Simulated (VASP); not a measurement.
## NiTe2 (Melonite) with r2SCAN + rVV10: from relaxation to properties

Aim: relax NiTe2 (Melonite) with r2SCAN + rVV10, compute its properties on that cell and hold them against experiment. The steps: relaxing cell and atoms (r2SCAN + rVV10), single point with fields (r2SCAN + rVV10), band structure (r2SCAN + rVV10), density of states (r2SCAN + rVV10), zone-centre phonons (r2SCAN + rVV10) and band structure (r2SCAN + rVV10 + SOC). The start is a cell from a database of measured crystal structures.

Calculated with VASP 6.6.1; r2SCAN with rVV10, spin-polarised from a ferromagnetic start (one magnetic atom a cell); plane waves and PAW (Ni, Te), in the first sound run; inputs show where later runs differ.

Experimental background.

For NiTe2, CdI2-type trigonal (1T) (crystals grown from Te solution, 300 K), “Topological Type-II Dirac Fermions Approaching the Fermi Level in a Transition Metal Dichalcogenide NiTe2” (2018, arxiv:1808.07610) gives, by powder XRD, Rietveld: lattice constant a (a from Rietveld refinement) 3.855 ± 0.0009 Å; Raman mode (Eg (tentative assignment)) about 76 cm⁻¹ [tentative assignment: paper says the peak is probably the Eg mode].

The database entry behind the starting cell differs from later determinations by our own check (c about 0.7 % long), so it need not match the best structure at ambient conditions.

### Step 1. The starting structure

Before any relaxation, the start is as follows. It takes space group P-3m1 (No. 164, trigonal). The conventional cell has a = 3.861 Å, b = 3.861 Å, c = 5.297 Å, α = 90.00°, β = 90.00°, γ = 120.00°. Nearest to Ni lie 6 Te at 2.59 Å. Nearest to Te lie 3 Ni at 2.59 Å. Farther neighbours and most contacts between anions are not listed.

Coordinates:

```xyz
3
Lattice="3.8610 0.0000 0.0000 -1.9305 3.3437 0.0000 0.0000 0.0000 5.2970" Properties=species:S:1:pos:R:3 pbc="T T T"
Ni    0.0000    0.0000    0.0000
Te    0.0000    2.2291    1.3242
Te    1.9305    1.1146    3.9727
```

### Step 2. Relaxing cell and atoms (r2SCAN + rVV10)

Properties are meant for the cell that this level of theory prefers, so cell and atoms are relaxed first (ISIF = 3) until forces and stress are small; EDIFFG sets the threshold. r2SCAN adds the kinetic-energy density, costs more than a GGA and is run with LASPH. LUSE_VDW switches on a nonlocal correlation term for dispersion.

Input file INCAR:

```
SYSTEM = NiTe2
PREC = Accurate
ENCUT = 400
EDIFF = 1E-06
NELM = 100
ISMEAR = 0
SIGMA = 0.05
LREAL = .FALSE.
ALGO = Normal
METAGGA = R2SCAN
LUSE_VDW = .TRUE.
IVDW_NL = 2
BPARAM = 11.95
CPARAM = 0.0093
LASPH = .TRUE.
NBANDS = 18
ISPIN = 2
MAGMOM = 1 0 0
LMAXMIX = 4
LORBIT = 11
LWAVE = .FALSE.
LCHARG = .FALSE.
KPAR = 2
IBRION = 2
NSW = 60
ISIF = 3
EDIFFG = -0.01
```

Input file POSCAR:

```
NiTe2
1.0
    3.8610000000      0.0000000000      0.0000000000
   -1.9305000000      3.3437240840      0.0000000000
    0.0000000000      0.0000000000      5.2970000000
Ni Te
1 2
Direct
    0.0000000000      0.0000000000      0.0000000000
    0.3333333333      0.6666666667      0.2500000000
    0.6666666667      0.3333333333      0.7500000000
```

Input file KPOINTS:

```
Automatic mesh
0
Gamma
8 8 5
0 0 0
```

Potentials, in the order of the species: Ni and Te (PBE family, release 64).

The run is started by

```console
$ mpirun -np 2 vasp_std
```

The log of the run:

```text
[banner, memory and clock lines left out]
running    2 mpi-ranks, on    1 nodes
 distrk:  each k-point on    1 cores,    2 groups
 distr:  one band on    1 cores,    1 groups

 POSCAR found type information on POSCAR NiTe
 POSCAR found :  2 types and       3 ions
|                                                                             |
|               ----> ADVICE to this user running VASP <----                  |
|                                                                             |
|     You have switched on vdW-DFT.                                           |
|     This routine was written and supplied by Jiri Klimes. We recommend      |
|     that you carefully read and cite the following publications:            |
|       J. Klimes, D.R. Bowler, A. Michelides                                 |
|          J. Phys.: Cond Matt. 22 022201 (2010)                              |
|       J. Klimes, D.R. Bowler, A. Michelides                                 |
|          Phys. Rev. B. 83, 195131 (2011)                                    |
|     and references therein.                                                 |
|                                                                             |

|                                                                             |
|               ----> ADVICE to this user running VASP <----                  |
|                                                                             |
|     You enforced a specific xc type in the INCAR file but a different       |
|     [... a line on the potential file left out ...]
|     I HOPE YOU KNOW WHAT YOU ARE DOING!                                     |
|                                                                             |

 LDA part: xc-table for (None), standard interpolation
 POSCAR, INCAR and KPOINTS ok, starting setup
 FFT: planning ... GRIDC
 FFT: planning ... GRID_SOFT
 FFT: planning ... GRID
 WAVECAR not read
 entering main loop
       N       E                     dE             d eps       ncg     rms          rms(c)
Total rVV10 correction in eV:      0.5422549    29.8114347
Total rVV10 correction in eV:      0.5422549    29.8114347
DAV:   1     0.496108515872E+02    0.49611E+02   -0.77147E+03  2896   0.918E+02
DAV:   2    -0.603078074039E+02   -0.10992E+03   -0.10513E+03  3066   0.211E+02
DAV:   3    -0.668865020379E+02   -0.65787E+01   -0.64711E+01  3620   0.591E+01
DAV:   4    -0.670098048414E+02   -0.12330E+00   -0.12319E+00  3556   0.798E+00
DAV:   5    -0.670129586302E+02   -0.31538E-02   -0.31536E-02  3720   0.132E+00    0.142E+01
Total rVV10 correction in eV:      0.5240268    29.8114369
Total rVV10 correction in eV:      0.5240268    29.8114369
DAV:   6    -0.682394591852E+02   -0.12265E+01   -0.40288E+01  3108   0.119E+02    0.229E+01
Total rVV10 correction in eV:      0.5314287    29.8114376
Total rVV10 correction in eV:      0.5314287    29.8114376
DAV:   7    -0.630750398664E+02    0.51644E+01   -0.77065E+00  3666   0.659E+01    0.697E+00
Total rVV10 correction in eV:      0.5328916    29.8114374
Total rVV10 correction in eV:      0.5328916    29.8114374
DAV:   8    -0.630475024367E+02    0.27537E-01   -0.31981E+00  3636   0.323E+01    0.523E+00
Total rVV10 correction in eV:      0.5320192    29.8114371
Total rVV10 correction in eV:      0.5320192    29.8114371
DAV:   9    -0.629175151357E+02    0.12999E+00   -0.63399E-01  3658   0.123E+01    0.155E+00
Total rVV10 correction in eV:      0.5330993    29.8114372
Total rVV10 correction in eV:      0.5330993    29.8114372
DAV:  10    -0.629184223680E+02   -0.90723E-03   -0.57176E-02  4084   0.327E+00    0.810E-01
Total rVV10 correction in eV:      0.5343708    29.8114372
Total rVV10 correction in eV:      0.5343708    29.8114372
DAV:  11    -0.629213053749E+02   -0.28830E-02   -0.92085E-03  4126   0.106E+00    0.359E-01
Total rVV10 correction in eV:      0.5353123    29.8114372
Total rVV10 correction in eV:      0.5353123    29.8114372
DAV:  12    -0.629224160926E+02   -0.11107E-02   -0.43257E-03  3922   0.948E-01    0.125E-01
Total rVV10 correction in eV:      0.5354627    29.8114372
Total rVV10 correction in eV:      0.5354627    29.8114372
DAV:  13    -0.629225997997E+02   -0.18371E-03   -0.83589E-04  4318   0.292E-01    0.666E-02
Total rVV10 correction in eV:      0.5355306    29.8114372
Total rVV10 correction in eV:      0.5355306    29.8114372
DAV:  14    -0.629226411549E+02   -0.41355E-04   -0.12608E-04  4320   0.121E-01    0.367E-02
Total rVV10 correction in eV:      0.5356332    29.8114372
Total rVV10 correction in eV:      0.5356332    29.8114372
DAV:  15    -0.629226569353E+02   -0.15780E-04   -0.14891E-04  3860   0.155E-01    0.256E-02
Total rVV10 correction in eV:      0.5356248    29.8114372
Total rVV10 correction in eV:      0.5356248    29.8114372
DAV:  16    -0.629226608285E+02   -0.38933E-05   -0.99757E-06  3114   0.320E-02    0.149E-02
Total rVV10 correction in eV:      0.5356267    29.8114372
Total rVV10 correction in eV:      0.5356267    29.8114372
DAV:  17    -0.629226607202E+02    0.10832E-06   -0.84338E-07  1590   0.168E-02
Total rVV10 correction in eV:      0.5356024    29.8114372
Total rVV10 correction in eV:      0.5356024    29.8114372
Total rVV10 correction in eV:      0.5356238    29.8114372
Total rVV10 correction in eV:      0.5356238    29.8114372
   1 F= -.62922661E+02 E0= -.62921895E+02  d E =-.629227E+02  mag=     0.2660
 curvature:   0.00 expect dE= 0.000E+00 dE for cont linesearch  0.000E+00
 trial: gam= 0.00000 g(F)=  0.317E-02 g(S)=  0.109E-01 ort = 0.000E+00 (trialstep = 0.100E+01)
 search vector abs. value=  0.141E-01
 bond charge predicted
       N       E                     dE             d eps       ncg     rms          rms(c)
Total rVV10 correction in eV:      0.5359103    29.8114372
Total rVV10 correction in eV:      0.5359103    29.8114372
DAV:   1    -0.630867686937E+02   -0.16411E+00   -0.16693E+00  3122   0.202E+01    0.423E+00
Total rVV10 correction in eV:      0.5280591    29.8114355
Total rVV10 correction in eV:      0.5280591    29.8114355
DAV:   2    -0.638297081726E+02   -0.74294E+00   -0.59321E+00  3168   0.456E+01    0.901E+00
Total rVV10 correction in eV:      0.5312139    29.8114357
Total rVV10 correction in eV:      0.5312139    29.8114357
DAV:   3    -0.629052857998E+02    0.92442E+00   -0.21820E+00  3340   0.348E+01    0.639E-01
Total rVV10 correction in eV:      0.5291342    29.8114356
Total rVV10 correction in eV:      0.5291342    29.8114356
DAV:   4    -0.629276037898E+02   -0.22318E-01   -0.13472E-01  3664   0.352E+00    0.791E-01
Total rVV10 correction in eV:      0.5278427    29.8114356
Total rVV10 correction in eV:      0.5278427    29.8114356
DAV:   5    -0.629235832437E+02    0.40205E-02   -0.15253E-02  3420   0.196E+00    0.269E-01
Total rVV10 correction in eV:      0.5276647    29.8114356
Total rVV10 correction in eV:      0.5276647    29.8114356
DAV:   6    -0.629235675687E+02    0.15675E-04   -0.13084E-03  4252   0.475E-01    0.163E-01
Total rVV10 correction in eV:      0.5276625    29.8114356
Total rVV10 correction in eV:      0.5276625    29.8114356
DAV:   7    -0.629235585336E+02    0.90351E-05   -0.10912E-04  3248   0.118E-01    0.121E-01
Total rVV10 correction in eV:      0.5275687    29.8114356
Total rVV10 correction in eV:      0.5275687    29.8114356
DAV:   8    -0.629235593763E+02   -0.84273E-06   -0.12567E-04  3176   0.143E-01    0.385E-02
Total rVV10 correction in eV:      0.5275797    29.8114356
Total rVV10 correction in eV:      0.5275797    29.8114356
DAV:   9    -0.629235633830E+02   -0.40067E-05   -0.11893E-05  3760   0.295E-02    0.212E-02
Total rVV10 correction in eV:      0.5275825    29.8114356
Total rVV10 correction in eV:      0.5275825    29.8114356
DAV:  10    -0.629235638140E+02   -0.43102E-06   -0.31199E-07  1556   0.552E-03
Total rVV10 correction in eV:      0.5275971    29.8114356
Total rVV10 correction in eV:      0.5275971    29.8114356
Total rVV10 correction in eV:      0.5275864    29.8114356
Total rVV10 correction in eV:      0.5275864    29.8114356
   2 F= -.62923564E+02 E0= -.62922834E+02  d E =-.903094E-03  mag=     0.2612
[...]
3 F= -.62926263E+02 E0= -.62925517E+02  d E =-.360189E-02  mag=     0.2631
[...]
4 F= -.62926838E+02 E0= -.62926134E+02  d E =-.575289E-03  mag=     0.2611
 trial-energy change:   -0.000575  1 .order   -0.000592   -0.000768   -0.000416
 step:   1.9790(harm=  1.9790)  dis= 0.00686  next Energy=   -62.927101 (dE=-0.838E-03)
 bond charge predicted
       N       E                     dE             d eps       ncg     rms          rms(c)
Total rVV10 correction in eV:      0.5322974    29.8114366
Total rVV10 correction in eV:      0.5322974    29.8114366
DAV:   1    -0.629278505808E+02   -0.10127E-02   -0.30033E-02  3164   0.159E+00    0.273E-01
Total rVV10 correction in eV:      0.5327805    29.8114367
Total rVV10 correction in eV:      0.5327805    29.8114367
DAV:   2    -0.629293906054E+02   -0.15400E-02   -0.14961E-02  3172   0.232E+00    0.465E-01
Total rVV10 correction in eV:      0.5326410    29.8114367
Total rVV10 correction in eV:      0.5326410    29.8114367
DAV:   3    -0.629270909161E+02    0.22997E-02   -0.82545E-03  3248   0.177E+00    0.957E-02
Total rVV10 correction in eV:      0.5328629    29.8114367
Total rVV10 correction in eV:      0.5328629    29.8114367
DAV:   4    -0.629270647032E+02    0.26213E-04   -0.46442E-04  3408   0.206E-01    0.418E-02
Total rVV10 correction in eV:      0.5328557    29.8114367
Total rVV10 correction in eV:      0.5328557    29.8114367
DAV:   5    -0.629270583334E+02    0.63698E-05   -0.37995E-05  3226   0.760E-02    0.186E-02
Total rVV10 correction in eV:      0.5328401    29.8114367
Total rVV10 correction in eV:      0.5328401    29.8114367
DAV:   6    -0.629270567856E+02    0.15478E-05   -0.47602E-06  3322   0.213E-02    0.853E-03
Total rVV10 correction in eV:      0.5328330    29.8114367
Total rVV10 correction in eV:      0.5328330    29.8114367
DAV:   7    -0.629270569598E+02   -0.17416E-06   -0.15595E-06  1804   0.123E-02
Total rVV10 correction in eV:      0.5328349    29.8114367
Total rVV10 correction in eV:      0.5328349    29.8114367
Total rVV10 correction in eV:      0.5328324    29.8114367
Total rVV10 correction in eV:      0.5328324    29.8114367
   5 F= -.62927057E+02 E0= -.62926430E+02  d E =-.794351E-03  mag=     0.2588
 curvature:  -1.05 expect dE=-0.110E-04 dE for cont linesearch -0.555E-06
 trial: gam= 0.01986 g(F)=  0.282E-07 g(S)=  0.105E-04 ort =-0.218E-04 (trialstep = 0.112E+01)
 search vector abs. value=  0.999E-05
 reached required accuracy - stopping structural energy minimisation
```

The job ended after 8.2 min (2 MPI ranks of Intel Xeon Platinum 8488C (Sapphire Rapids), shared host; peak memory 0.69 GiB; 16 min of CPU time).

Lines that name or quote the potential files are left out of all logs, and their timing lines are given in words.

OUTCAR, selected parts (step 2):

```text
ion  position               nearest neighbor table
   1  0.000  0.000  0.000-   2 2.59   3 2.59   2 2.59   3 2.59   3 2.59   2 2.59
   2  0.333  0.667  0.250-   1 2.59   1 2.59   1 2.59   3 3.46   3 3.46   3 3.46   3 3.46   3 3.46
                             3 3.46
   3  0.667  0.333  0.750-   1 2.59   1 2.59   1 2.59   2 3.46   2 3.46   2 3.46   2 3.46   2 3.46
                             2 3.46

  LATTYP: Found a hexagonal cell.
 ALAT       =     3.8610000000
 C/A-ratio  =     1.3719243719

 Subroutine GETGRP returns: Found 12 space group operations
 (whereof 12 operations were pure point group operations)

The static configuration has the point symmetry D_3d.

 Found     40 irreducible k-points:

   k-points           NKPTS =     40   k-points in BZ     NKDIM =     40   number of bands    NBANDS=     18

   dimension x,y,z NGX =    28 NGY =   28 NGZ =   36
   dimension x,y,z NGXF=    56 NGYF=   56 NGZF=   72

   ENCUT  =  400.0 eV  29.40 Ry    5.42 a.u.   6.30  6.30  8.64*2*pi/ulx,y,z

   NELECT =      22.0000    total number of electrons

 k-points in reciprocal lattice and weights: Automatic mesh
   0.00000000  0.00000000  0.00000000       0.003
   0.12500000 -0.00000000  0.00000000       0.019
   0.25000000 -0.00000000  0.00000000       0.019
   0.37500000 -0.00000000  0.00000000       0.019
   0.50000000 -0.00000000  0.00000000       0.009
   0.12500000  0.12500000  0.00000000       0.019
   0.25000000  0.12500000  0.00000000       0.038
   0.37500000  0.12500000  0.00000000       0.038
   0.25000000  0.25000000  0.00000000       0.019
[...]
0.25000000  0.25000000  0.40000000       0.038
   0.37500000  0.25000000  0.40000000       0.038

 average (electrostatic) potential at core
       1 -88.8987       2 -91.7238       3 -91.7238

 E-fermi :   8.0917

 spin component 1
 k-point     1 :       0.0000    0.0000    0.0000
  band No.  band energies     occupation
    ...
      4       4.0947      1.00000
      5       4.0948      1.00000
      6       5.5653      1.00000
      7       5.5653      1.00000
      8       6.0891      1.00000
      9       8.3235      0.00000
     10       8.3235      0.00000
     11       8.8999      0.00000
     12       8.8999      0.00000
     13      10.5727      0.00000
    ...

 k-point     2 :       0.1250   -0.0000    0.0000
  band No.  band energies     occupation
    ...
      6       5.4385      1.00000
      7       5.4996      1.00000
      8       6.0080      1.00000
      9       6.9862      1.00000
     10       7.5274      1.00000
     11       8.5787      0.00000
     12       9.5121      0.00000
     13      10.3242      0.00000
     14      12.9889      0.00000
     15      14.0458      0.00000
    ...

 k-point     3 :       0.2500   -0.0000    0.0000
  band No.  band energies     occupation
    ...
      7       5.3321      1.00000
      8       5.7203      1.00000
      9       6.1973      1.00000
     10       6.6053      1.00000
     11       7.4388      1.00000
     12       9.5147      0.00000
     13       9.9387      0.00000
     14      12.3204      0.00000
     15      15.1782      0.00000
     16      15.2210      0.00000
    ...

 k-point     4 :       0.3750   -0.0000    0.0000
  band No.  band energies     occupation
    ...
      7       5.1161      1.00000
      8       5.3936      1.00000
      9       5.9507      1.00000
     10       5.9571      1.00000
     11       6.3918      1.00000
     12       8.4405      0.00000
     13      10.0697      0.00000
     14      11.7159      0.00000
     15      14.5736      0.00000
     16      14.6468      0.00000
    ...

 k-point     5 :       0.5000   -0.0000    0.0000
  band No.  band energies     occupation
    ...
      8       4.9399      1.00000
      9       5.7130      1.00000
     10       5.7688      1.00000
     11       6.0494      1.00000
     12       7.9614      0.99988
     13      10.0913      0.00000
     14      11.5352      0.00000
     15      14.3802      0.00000
     16      14.3940      0.00000
     17      14.6431      0.00000
    ...

 k-point     6 :       0.1250    0.1250    0.0000
  band No.  band energies     occupation
    ...
      6       4.9515      1.00000
      7       5.2950      1.00000
      8       5.8085      1.00000
      9       6.3371      1.00000
     10       6.4452      1.00000
     11       8.7517      0.00000
     12       8.9480      0.00000
     13       9.9165      0.00000
     14      13.3053      0.00000
     15      13.7741      0.00000
    ...

  Total        0.0038164      0.0038164      0.0249431     -0.0000000      0.0000000      0.0000000
  in kB        0.0902420      0.0902420      0.5898013     -0.0000000      0.0000000      0.0000000
  external PRESSURE =       0.2567618 kB  Pullay stress =       0.0000000 kB

  energy-cutoff  :      400.00
  volume of cell :       67.76
      direct lattice vectors                 reciprocal lattice vectors
     3.858112283 -0.000000000  0.000000000     0.259194115  0.149645792  0.000000000
    -1.929056142  3.341223248  0.000000000     0.000000000  0.299291584  0.000000000
     0.000000000  0.000000000  5.256237840     0.000000000  0.000000000  0.190250143

 POSITION                                       TOTAL-FORCE (eV/Angst)
 -----------------------------------------------------------------------------------
     -0.00000      0.00000      0.00000        -0.000000      0.000000      0.000000
     -0.00000      2.22748      1.30266        -0.000000     -0.000000     -0.000541
      1.92906      1.11374      3.95358         0.000000      0.000000      0.000541
 -----------------------------------------------------------------------------------
    total drift:                               -0.000000     -0.000000     -0.000000

  FREE ENERGIE OF THE ION-ELECTRON SYSTEM (eV)
  ---------------------------------------------------
  free  energy   TOTEN  =       -62.9270569598 eV

  energy  without entropy=      -62.9258036972  energy(sigma->0) =      -62.92643033

 reached required accuracy - stopping structural energy minimisation

 total charge
# of ion       s       p       d       tot
------------------------------------------
    1        0.449   0.529   8.382   9.360
    2        1.405   1.905   0.063   3.374
    3        1.405   1.905   0.063   3.374
--------------------------------------------------
tot          3.260   4.339   8.509  16.107

 magnetization (x)
# of ion       s       p       d       tot
------------------------------------------
    1       -0.000  -0.002   0.229   0.227
    2        0.006  -0.002   0.000   0.005
    3        0.006  -0.002   0.000   0.005
--------------------------------------------------
tot          0.012  -0.006   0.230   0.237

[... 6 further parts left out ...]
```

The cell holds one magnetic atom, so no antiferromagnetic order fits into it. The k-mesh is coarse for a metal. The PAW data sets were made with PBE, which is usual practice but a small mismatch for other functionals. The run keeps the 12 symmetry operations of its start, so it cannot find a distortion of lower symmetry.

(Part 1 of 6 ends here.)

[Lines on the potential files, build, host, timing and source positions are cut from VASP's logs without a mark.]

[Logs are printed without paths, hosts, clocks, repeated set-up lines and the standing remarks that a program may print on its own settings, such as how far it seeks lower states.]

[Hosts, paths, dates, database ids (printed as entryN), source tags and the programs' standing remarks are cut or masked in the printed files.]

[A measured line is paired with the nearest computed mode of its activity, which favours agreement.]

[In band tables of VASP the shares of atoms and orbitals are scaled to a sum of 1 inside the atoms' spheres.]
